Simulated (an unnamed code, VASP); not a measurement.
# Cross-check of SnSb (Stistaite) between VASP and the unnamed code, part 2 of 2

Wanted: the spread between two codes on one cell, functional and k mesh. The cell is taken from a series of runs on this material, whose earlier steps may have relaxed, scaled, displaced or heated it; both programs get it as it stands.

VASP 6.6.1 and the unnamed code.

So far: Set-up; VASP: relaxation of cell and atoms, PBEsol; the unnamed code: relaxation of cell and atoms, PBEsol; Differences.

**5. VASP: zone-centre phonons, PBEsol**

Level of this step: PBEsol; plane waves and PAW (Sn_d, Sb) (VASP).

Second derivatives magnify differences that forces hide, and they need a tight electronic threshold.

Contents of INCAR:

```
SYSTEM = SnSb
PREC = Accurate
ENCUT = 500
EDIFF = 1E-08
NELM = 120
ISMEAR = 1
SIGMA = 0.15
LREAL = .FALSE.
ALGO = Normal
GGA = PS
NBANDS = 15
LORBIT = 11
LWAVE = .FALSE.
LCHARG = .FALSE.
ISIF = 2
IBRION = 8
LASPH = .TRUE.
GGA_COMPAT = .FALSE.
KPAR = 2
```

Contents of POSCAR:

```
SnSb
1.0
    2.1507435281      1.2417323549      3.5143406867
   -2.1507435281      1.2417323549      3.5143406867
    0.0000000000     -2.4834647098      3.5143406867
Sn Sb
1 1
Direct
    0.0000000000      0.0000000000      0.0000000000
    0.5000000000      0.5000000000      0.5000000000
```

Contents of KPOINTS:

```
Automatic mesh
0
Gamma
12 12 12
0 0 0
```

Potentials, in the order of the species: Sn_d and Sb (PBE family, release 64).

Launch:

```sh
mpirun -np 2 vasp_std
```

Numbers of over 12 decimals in the logs are rounded to 6 here.

The program printed:

```text
[banner, memory and clock lines left out]
running    2 mpi-ranks, on    1 nodes
[...]
[... a notice as in an earlier step ...]

 LDA part: xc-table for (Slater+PW92), standard interpolation
 POSCAR, INCAR and KPOINTS ok, starting setup
[...]
entering main loop
       N       E                     dE             d eps       ncg     rms          rms(c)
DAV:   1     0.112041267602E+03    0.11204E+03   -0.86790E+03  5741   0.139E+03
DAV:   2    -0.292803296958E+00   -0.11233E+03   -0.10980E+03  6349   0.347E+02
DAV:   3    -0.867791227975E+01   -0.83851E+01   -0.83175E+01  7049   0.860E+01
DAV:   4    -0.888478775719E+01   -0.20688E+00   -0.20683E+00  6675   0.148E+01
[...]
DAV:  13    -0.886108731750E+01   -0.63504E-07   -0.14094E-08  5139   0.108E-03    0.250E-04
DAV:  14    -0.886108728322E+01    0.34280E-07   -0.25316E-09  3997   0.632E-04    0.170E-04
DAV:  15    -0.886108728797E+01   -0.47544E-08   -0.36317E-10  4186   0.214E-04
   1 F= -.88610873E+01 E0= -.88606758E+01  d E =-.123448E-02
[...]
RMM:   9    -0.256617793231E-01    0.10242E-06    0.24774E-08 28186   0.380E-05    0.322E-06
RMM:  10    -0.256617878635E-01   -0.85404E-08    0.25776E-08 29300   0.169E-05    0.187E-06
 first order change of Fermi-energy  -0.11980E-04
 force on displaced ion       2 direction 1 :  -1.409   0.000   0.000
 Linear response progress:
  Degree of freedom:   4/  4
       N       E                     dE             d eps       ncg     rms          rms(c)
RMM:   1    -0.272934190825E-01   -0.27293E-01    0.13787E-02 10818   0.108E+00
RMM:   2    -0.254362281050E-01    0.18572E-02   -0.18175E-03 10507   0.227E-01    0.443E-02
RMM:   3    -0.255196054445E-01   -0.83377E-04   -0.80939E-05 10720   0.586E-02    0.258E-02
RMM:   4    -0.256507287399E-01   -0.13112E-03   -0.13093E-05 10594   0.264E-02    0.478E-03
RMM:   5    -0.256746780284E-01   -0.23949E-04   -0.76613E-07 10850   0.620E-03    0.950E-04
RMM:   6    -0.256724211480E-01    0.22569E-05   -0.50999E-08 10561   0.188E-03    0.482E-04
RMM:   7    -0.256718143587E-01    0.60679E-06   -0.79510E-09 10817   0.442E-04    0.617E-05
RMM:   8    -0.256718205030E-01   -0.61444E-08   -0.73327E-09 11473   0.108E-04    0.206E-05
 first order change of Fermi-energy   0.72954E-03
 force on displaced ion       2 direction 3 :   0.000  -0.000  -1.402
 Linear response finished
```

Parts of OUTCAR (step 5):

```text
  Total        0.0313876      0.0313876      0.0277177      0.0000000     -0.0000000      0.0000000
  in kB        0.8930118      0.8930118      0.7885988      0.0000000     -0.0000000      0.0000000
  external PRESSURE =       0.8582075 kB  Pullay stress =       0.0000000 kB

 POSITION                                       TOTAL-FORCE (eV/Angst)
 -----------------------------------------------------------------------------------
      0.00000      0.00000      0.00000        -0.000000      0.000000     -0.000000
      0.00000      0.00000      5.27151         0.000000     -0.000000      0.000000
 -----------------------------------------------------------------------------------
    total drift:                               -0.000000     -0.000000     -0.000000

[... 1 part as in an earlier step ...]

[... 1 further part left out ...]
```

**6. The unnamed code: zone-centre phonons, PBEsol**

The same cell, functional, mesh and smearing now go to the unnamed code, which takes its cutoff from its data sets.

The cell is taken from a series of runs on this material, whose earlier steps may have relaxed, scaled, displaced or heated it; both programs get it as it stands.

Contents of input.yaml:

```yaml
crystal:
  lattice:
    - [2.1507435281, 1.2417323549, 3.5143406867]
    - [-2.1507435281, 1.2417323549, 3.5143406867]
    - [0.0, -2.4834647098, 3.5143406867]
  atoms:
    - { symbol: Sn, position: [0.0, 0.0, 0.0] }
    - { symbol: Sb, position: [0.5, 0.5, 0.5] }
kpoints:
  mp_grid: { grid: [12, 12, 12] }
hamiltonian:
  xc: pbesol
  pseudopotentials: { kind: nc, accuracy: standard }
scf:
  occupations: { method: methfessel_paxton, width: 0.15 }
output:
  eigenvalues: true
phonons:
  method: dfpt
```

Launch:

```sh
dft run input.yaml --threads 4 --pin off --max-ram 7168MiB --backend cpu --events-out ev --progress --plain --runs-dir out
```

The program printed:

```text
[...]
Crystal: 2 atoms, lattice volume = 56.313 Å³
Basis set: ecut = 1088.45545 eV, 4627 PW (Γ), exchange–correlation on 96×96×96 points (8 copies of the dense FFT grid, shifted against one another)
Bands: 19, of which v1, the nominal top of the filled ones, is band 15 counted from 1 (14 counted from 0)
Symmetry: 12 space group operations
k-points: 476 of 1728 (irreducible under 2 space group operations, time reversal used)
[...]
k mesh reduced under 2 symmetry operations, with k and −k counted as one. Each operation leaves every solved perturbation unchanged. A smaller set is not used because it would not reduce the number of displacements times k-points to solve
  ASR residual: 5.994e-4 → 0.000e0 eV/Å²; symmetrization residual: 1.307e-3 eV/Å²
  ASR residual per site (eV/Å²): 2.68e-4 5.99e-4
  Γ frequencies (cm⁻¹): 0.00 0.00 0.00 79.10 79.30 79.30
  non-analytic LO–TO correction: not included (Born effective charges unavailable; polar crystals: no LO–TO splitting at Γ)
[key lines of the parts left out:]
SCF converged after 9 iterations
Free energy (F): -4610.244503 eV
Fermi energy:    10.657638 eV
```

It took 4.9 min on 4 threads of Arm Neoverse V2, shared host; peak memory 5.2 GiB.

**7. Differences**

What differs besides the data sets and the points named for the pairs above, as far as they apply: the data sets hold 29 valence electrons in the unnamed code (on norm-conserving files, of PseudoDojo where its log says so) and 19 in VASP. Total energies have different zeros and are not compared.

The two programs side by side:

```tsv
quantity	unnamed code	VASP	difference
optical mode 1 (cm⁻¹)	79.1	79.0	+0.12 %
optical mode 2 to 3 (cm⁻¹)	79.3	79.2	+0.10 %
```

Modes are paired by rising frequency, not by their patterns, so a pair may set unlike modes beside each other; they are those without the splitting of longitudinal modes.

**8. Outcome**

```yaml
difference_in_volume_relaxation_of_cell_and_atoms_pbesol: -0.14 %
r_m_s_difference_of_the_optical_zone_centre_modes_each_program_s_sorted_by_frequency_zone_centre_phonons_pbesol: 0.085 cm⁻¹
```

What this shows: The difference in volume is -0.14 % (relaxation of cell and atoms, PBEsol), within the 1.2 % picked in this series as the mark of a large difference, as far as the stopping tolerances let one tell. The data sets hold unlike numbers of valence electrons (29 in the unnamed code and 19 in VASP), so part of the differences may come from the potentials. Such differences can come from data sets, numerical settings and the points named under the comparisons, not from the functional's error against experiment.

[Lines on the potential files, build, host, timing and source positions are cut from VASP's logs without a mark.]

[Logs are printed without paths, hosts, clocks, repeated set-up lines and the standing remarks that a program may print on its own settings, such as how far it seeks lower states.]

[Hosts, paths, dates, database ids (printed as entryN), source tags and the programs' standing remarks are cut or masked in the printed files.]

[VASP runs that did not converge can be left out without a line of their own.]
